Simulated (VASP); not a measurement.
# LuTl3 (Pm-3m) in VASP: notebook

The runs below take LuTl3 through single point, with PBEsol.

All numbers are computed with VASP 6.6.1; they aren't measurements. Logs are shortened: lines on timing, memory, paths and dates and some standing lists are left out, and cuts for length are marked.

### Step 1. The cell of the first run

Symmetry: Pm-3m, No. 221, cubic system. Conventional cell: a = 4.558 Å, b = 4.558 Å, c = 4.558 Å, α = 90.00°, β = 90.00°, γ = 90.00°. Lu (site symmetry m-3m) is surrounded by 12 Tl at 3.22 Å. Tl (site symmetry 4/mmm) has 4 Lu at 3.22 Å and 8 Tl at 3.22 Å as nearest neighbours.

### Step 2. Single point, PBEsol (volume scaled by 0.94)

The input, INCAR:

```
PREC = Accurate ; ENCUT = 520
EDIFF = 1E-7 ; ISMEAR = -1
SIGMA = 0.08 ; LREAL = False
LASPH = True ; NELM = 80
ALGO = Normal ; ISIF = 2
LWAVE = False ; LCHARG = False
GGA = PS ; NBANDS = 40
```

The input, KPOINTS:

```
regular mesh
0
Gamma
  7 7 7
```

The input, POSCAR:

```
LuTl3
1.0
    4.5580141638      0.0000000000      0.0000000000
    0.0000000000      4.5580141638      0.0000000000
    0.0000000000      0.0000000000      4.5580141638
Lu Tl
1 3
Direct
    0.0000000000      0.0000000000      0.0000000000
    0.0000000000      0.5000000000      0.5000000000
    0.5000000000      0.0000000000      0.5000000000
    0.5000000000      0.5000000000      0.0000000000
```

Potentials or basis: VASP PAW PBE potentials, release 64 (Lu, Tl_d).

Launch:

```sh
$ cat potpaw_PBE.64/Lu/POTCAR potpaw_PBE.64/Tl_d/POTCAR > POTCAR
$ mpirun -np 1 vasp_std > vasp.out
```

OUTCAR:

```text
PREC = Accurate
   ENCUT = 520
   EDIFF = 1E-7
   ISMEAR = -1
   LREAL = False
   LASPH = True
   NELM = 80
   ISIF = 2
   GGA = PS

 ion  position               nearest neighbor table
   1  0.000  0.000  0.000-   2 3.22   3 3.22   4 3.22   2 3.22   3 3.22   2 3.22   4 3.22   2 3.22
                             3 3.22   4 3.22   3 3.22   4 3.22
   2  0.000  0.500  0.500-   1 3.22   3 3.22   4 3.22   1 3.22   4 3.22   1 3.22   3 3.22   1 3.22
                             3 3.22   4 3.22   4 3.22   3 3.22
   3  0.500  0.000  0.500-   1 3.22   2 3.22   4 3.22   1 3.22   4 3.22   2 3.22   4 3.22   4 3.22
                             1 3.22   2 3.22   1 3.22   2 3.22
   4  0.500  0.500  0.000-   1 3.22   2 3.22   3 3.22   2 3.22   3 3.22   1 3.22   3 3.22   3 3.22
                             1 3.22   2 3.22   2 3.22   1 3.22

  LATTYP: Found a simple cubic cell.
 ALAT       =     4.5580141638

  Lattice vectors:

 A1 = (   4.5580141638,   0.0000000000,   0.0000000000)
 A2 = (   0.0000000000,   4.5580141638,   0.0000000000)
 A3 = (   0.0000000000,   0.0000000000,   4.5580141638)

Analysis of symmetry for initial positions (statically):
=====================================================================
 Subroutine PRICEL returns:
 Original cell was already a primitive cell.

 Routine SETGRP: Setting up the symmetry group for a
 simple cubic supercell.

 Subroutine GETGRP returns: Found 48 space group operations
[... 9 lines left out ...]

 Routine SETGRP: Setting up the symmetry group for a
 simple cubic supercell.

 Subroutine GETGRP returns: Found 48 space group operations
[... 11 lines left out ...]
                                     Primitive cell

  volume of cell :      94.6950

  direct lattice vectors                    reciprocal lattice vectors
     4.558014164  0.000000000  0.000000000     0.219393790  0.000000000  0.000000000
     0.000000000  4.558014164  0.000000000     0.000000000  0.219393790  0.000000000
     0.000000000  0.000000000  4.558014164     0.000000000  0.000000000  0.219393790

  length of vectors
     4.558014164  4.558014164  4.558014164     0.219393790  0.219393790  0.219393790

  position of ions in fractional coordinates (direct lattice)
     0.000000000  0.000000000  0.000000000
     0.000000000  0.500000000  0.500000000
     0.500000000  0.000000000  0.500000000
     0.500000000  0.500000000  0.000000000

  ion indices of the primitive-cell ions
   primitive index   ion index
                 1           1
                 2           2
                 3           3
                 4           4

----------------------------------------------------------------------------------------

 KPOINTS: regular mesh

Automatic generation of k-mesh.
 Grid dimensions read from file:
 generate k-points for:    7    7    7

 Generating k-lattice:

  Cartesian coordinates                     Fractional coordinates (reciprocal lattice)
     0.031341970  0.000000000  0.000000000     0.142857143  0.000000000  0.000000000
     0.000000000  0.031341970  0.000000000     0.000000000  0.142857143  0.000000000
     0.000000000  0.000000000  0.031341970     0.000000000  0.000000000  0.142857143

  Length of vectors
     0.031341970  0.031341970  0.031341970

  Shift w.r.t. Gamma in fractional coordinates (k-lattice)
     0.000000000  0.000000000  0.000000000

 Subroutine IBZKPT returns following result:
 ===========================================

 Found     20 irreducible k-points:

 Following reciprocal coordinates:
            Coordinates               Weight
  0.000000  0.000000  0.000000      1.000000
  0.142857  0.000000  0.000000      6.000000
  0.285714  0.000000  0.000000      6.000000
  0.428571  0.000000  0.000000      6.000000
  0.142857  0.142857  0.000000     12.000000
  0.285714  0.142857  0.000000     24.000000
[... 12 lines left out ...]
  0.428571  0.428571  0.285714     24.000000
  0.428571  0.428571  0.428571      8.000000
   k-points           NKPTS =     20   k-points in BZ     NKDIM =     20   number of bands    NBANDS=     40
   number of dos      NEDOS =    301   number of ions     NIONS =      4
   total plane-waves  NPLWV =  46656
   dimension x,y,z NGX =    36 NGY =   36 NGZ =   36
   dimension x,y,z NGXF=    72 NGYF=   72 NGZF=   72
   ions per type =               1   3
   NGX,Y,Z   is equivalent  to a cutoff of  13.13, 13.13, 13.13 a.u.
   NGXF,Y,Z  is equivalent  to a cutoff of  26.26, 26.26, 26.26 a.u.
 SYSTEM =  unknown system
   PREC   = accura    normal or accurate (medium, high low for compatibility)
   ISTART =      0    job   : 0-new  1-cont  2-samecut
   ICHARG =      2    charge: 1-file 2-atom 10-const
   ISPIN  =      1    spin polarized calculation?
   LNONCOLLINEAR =      F non collinear calculations
   LSORBIT =      F    spin-orbit coupling
   LASPH  =      T    aspherical Exc in radial PAW
   ENCUT  =  520.0 eV  38.22 Ry    6.18 a.u.   8.47  8.47  8.47*2*pi/ulx,y,z
   NELM   =     80;   NELMIN=  2; NELMDL= -5     # of ELM steps
   EDIFF  = 0.1E-06   stopping-criterion for ELM
   LREAL  =      F    real-space projection
   EDIFFG = 0.1E-05   stopping-criterion for IOM
   NSW    =      0    number of steps for IOM
   IBRION =     -1    ionic relax: 0-MD 1-quasi-New 2-CG
   NFREE  =      0    steps in history (QN), initial steepest desc. (CG)
   ISIF   =      2    stress and relaxation
   ISYM   =      2    0-nonsym 1-usesym 2-fastsym
   POTIM  = 0.5000    time-step for ionic-motion
   TEBEG  =    0.0;   TEEND  =   0.0 temperature during run
   PSTRESS=    0.0 pullay stress
   NELECT =      64.0000    total number of electrons
   NUPDOWN=      -1.0000    fix difference up-down
   EMIN   =  10.00;   EMAX   =-10.00  energy-range for DOS
   EFERMI =   0.00;   METHOD = LEGACY
   ISMEAR =    -1;   SIGMA  =   0.08  broadening in eV -4-tet -1-fermi 0-gaus
   EFERMI_NEDOS =   21; number of points for ismear=-14 and -15
   IALGO  =     38    algorithm
   IMIX   =      4    mixing-type and parameters
     AMIX     =   0.40;   BMIX     =  1.00
     AMIX_MAG =   1.60;   BMIX_MAG =  1.00
  volume/ion in A,a.u.               =      23.67       159.76
  Fermi-wavevector in a.u.,A,eV,Ry     =   1.436677  2.714926 28.082982  2.064041
  Thomas-Fermi vector in A             =   2.555839
   LORBIT       =      0    0 simple, 1 ext, 2 COOP (PROOUT), +10 PAW based schemes
   GGA     = PS    functional components
   LHFCALC =     F    Hartree Fock is set to
   AEXX    =    0.0000 exact exchange contribution
   IVDW    =     0    specifies the selected vdW correction
   LEPSILON=     F    determine dielectric tensor
   LRPA    =     F    only Hartree local field effects (RPA)
 non-spin polarized calculation
  energy-cutoff  :      520.00
  volume of cell :       94.69
 maximum number of plane-waves:      2566
 NGX is ok and might be reduce to    36
   NGX = 17   NGY = 17   NGZ = 17

 number of electron      64.0000023 magnetization

 Free energy of the ion-electron system (eV)
  ---------------------------------------------------
  ext. energy  EPLUGINS =         0.00000000
  ---------------------------------------------------
  free energy    TOTEN  =       -13.57910278 eV

  energy without entropy =      -13.54441870  energy(sigma->0) =      -13.56176074

 E-fermi :   7.3506     XC(G=0): -11.4844

 val. band max:        7.3081991791   @ k =   0.1429   0.1429   0.0000
 cond. band min:       7.3521638724   @ k =   0.1429   0.1429   0.1429
 fundamental gap:      0.0439646933
 Fermi energy:         7.3505658948

 k-point     1 :       0.0000    0.0000    0.0000
  band No.  band energies     occupation
      1     -49.4085      2.00000
      2     -20.0804      2.00000
      3     -20.0804      2.00000
      4     -20.0804      2.00000
      5      -5.0358      2.00000
      6      -4.9521      2.00000
[... 32 lines left out ...]
     39      11.6325      0.00000
     40      11.6325      0.00000

 k-point     2 :       0.1429    0.0000    0.0000
  band No.  band energies     occupation
      1     -49.4084      2.00000
      2     -20.0843      2.00000
      3     -20.0806      2.00000
      4     -20.0806      2.00000
      5      -4.9865      2.00000
      6      -4.9372      2.00000
[... 32 lines left out ...]
     39      12.2671      0.00000
     40      12.2671      0.00000

 k-point     3 :       0.2857    0.0000    0.0000
  band No.  band energies     occupation
      1     -49.4084      2.00000
      2     -20.0930      2.00000
      3     -20.0810      2.00000
      4     -20.0810      2.00000
      5      -4.9010      2.00000
      6      -4.8577      2.00000
[... 32 lines left out ...]
     39      12.3970      0.00000
     40      12.3970      0.00000

 k-point     4 :       0.4286    0.0000    0.0000
  band No.  band energies     occupation
      1     -49.4083      2.00000
      2     -20.1000      2.00000
      3     -20.0814      2.00000
      4     -20.0814      2.00000
      5      -4.8682      2.00000
      6      -4.7207      2.00000
[... 32 lines left out ...]
     39      11.8179      0.00000
     40      11.8179      0.00000
[... 600 lines left out ...]
     39      12.4467      0.00000
     40      13.6022      0.00000

 k-point    19 :       0.4286    0.4286    0.2857
  band No.  band energies     occupation
      1     -49.4081      2.00000
      2     -20.0943      2.00000
      3     -20.0937      2.00000
      4     -20.0888      2.00000
      5      -4.7915      2.00000
      6      -4.7158      2.00000
[... 32 lines left out ...]
     39      11.8676      0.00000
     40      14.2348      0.00000

 k-point    20 :       0.4286    0.4286    0.4286
  band No.  band energies     occupation
      1     -49.4081      2.00000
      2     -20.0930      2.00000
      3     -20.0923      2.00000
      4     -20.0923      2.00000
      5      -4.8251      2.00000
      6      -4.7922      2.00000
[... 32 lines left out ...]
     39      11.7956      0.00000
     40      16.1037      0.00000

------------------------ aborting loop because EDIFF is reached ----------------------------------------

  FORCE on cell =-STRESS in cart. coord.  units (eV):
  Direction    XX          YY          ZZ          XY          YZ          ZX
  --------------------------------------------------------------------------------------
  -------------------------------------------------------------------------------------
  Total        2.1543457      2.1543457      2.1543457      0.0000000      0.0000000     -0.0000000
  in kB       36.4501195     36.4501195     36.4501195      0.0000000      0.0000000     -0.0000000
  external PRESSURE =      36.4501195 kB  Pullay stress =       0.0000000 kB

 VOLUME and BASIS-vectors are now :
 -----------------------------------------------------------------------------
  energy-cutoff  :      520.00
  volume of cell :       94.69
      direct lattice vectors                 reciprocal lattice vectors
     4.558014164  0.000000000  0.000000000     0.219393790  0.000000000  0.000000000
     0.000000000  4.558014164  0.000000000     0.000000000  0.219393790  0.000000000
     0.000000000  0.000000000  4.558014164     0.000000000  0.000000000  0.219393790

 POSITION                                       TOTAL-FORCE (eV/Angst)
 -----------------------------------------------------------------------------------
      0.00000      0.00000      0.00000         0.000000      0.000000      0.000000
      0.00000      2.27901      2.27901         0.000000      0.000000      0.000000
      2.27901      0.00000      2.27901         0.000000      0.000000      0.000000
      2.27901      2.27901      0.00000         0.000000      0.000000      0.000000
 -----------------------------------------------------------------------------------
    total drift:                                0.000000      0.000000      0.000000

  FREE ENERGIE OF THE ION-ELECTRON SYSTEM (eV)
  ---------------------------------------------------
  free  energy   TOTEN  =       -13.5791027772 eV

  energy  without entropy=      -13.5444186997  energy(sigma->0) =      -13.56176074
```

Wall time 35 s (1 thread of Intel Xeon 6975P-C (Granite Rapids), shared host); peak memory 0.24 GiB.

What came out:

```
Free energy            : -13.5791 eV
Pressure               : 3.6 GPa
Band gap on the k mesh : none (metal or under the smearing width)
```

Levels at points of the mesh, in eV from the Fermi level:
```
           k point  band 28  band 29  band 30  band 31  band 32  band 33  band 34  band 35  band 36  band 37
(0.00, 0.00, 0.00)    -3.80    -3.80    -1.74    -1.74    -1.74     2.62     2.62     2.62     2.70     3.26
```

Caveat: the PAW data sets were made with another functional, which shifts forces and pressure a little. The run has no spin-orbit coupling, so splittings on Lu, Tl are missing.

### Step 3. Single point, PBEsol (volume scaled by 0.98)

The input, INCAR:

```
SYSTEM = LuTl3
  PREC = Accurate
  ENCUT = 520
  EDIFF = 1E-6
  ISMEAR = -1
  SIGMA = 0.08
  LREAL = .FALSE.
  LASPH = .TRUE.
  NELM = 80
  ALGO = Normal
  ISIF = 2
  LWAVE = .FALSE.
  LCHARG = .FALSE.
  GGA = PS
  NBANDS = 40
```

The input, KPOINTS:

```
regular mesh
0
G
  7 7 7
  0 0 0
```

The input, POSCAR:

```
LuTl3
1.0
    4.6217708711      0.0000000000      0.0000000000
    0.0000000000      4.6217708711      0.0000000000
    0.0000000000      0.0000000000      4.6217708711
Lu Tl
1 3
Direct
    0.0000000000      0.0000000000      0.0000000000
    0.0000000000      0.5000000000      0.5000000000
    0.5000000000      0.0000000000      0.5000000000
    0.5000000000      0.5000000000      0.0000000000
```

Potentials or basis: VASP PAW PBE potentials, release 64 (Lu, Tl_d).

Launch:

```sh
$ cat potpaw_PBE.64/Lu/POTCAR potpaw_PBE.64/Tl_d/POTCAR > POTCAR
$ mpirun -np 1 vasp_std > vasp.out
```

Wall time 36 s (1 thread of Intel Xeon 6975P-C (Granite Rapids), shared host); peak memory 0.24 GiB.

Results (log left out):

| Item | Value |
| --- | --- |
| Free energy | -13.6369 eV |
| Pressure | 0.8 GPa |
| Band gap on the k mesh | none (metal or under the smearing width) |

Levels at points of the mesh, in eV from the Fermi level:
```
           k point  band 29  band 30  band 31  band 32  band 33  band 34  band 35  band 36
(0.00, 0.00, 0.00)    -3.84    -1.63    -1.63    -1.63     2.49     2.53     2.53     2.53
```

Caveat: the PAW data sets were made with another functional, which shifts forces and pressure a little. The run has no spin-orbit coupling, so splittings on Lu, Tl are missing.
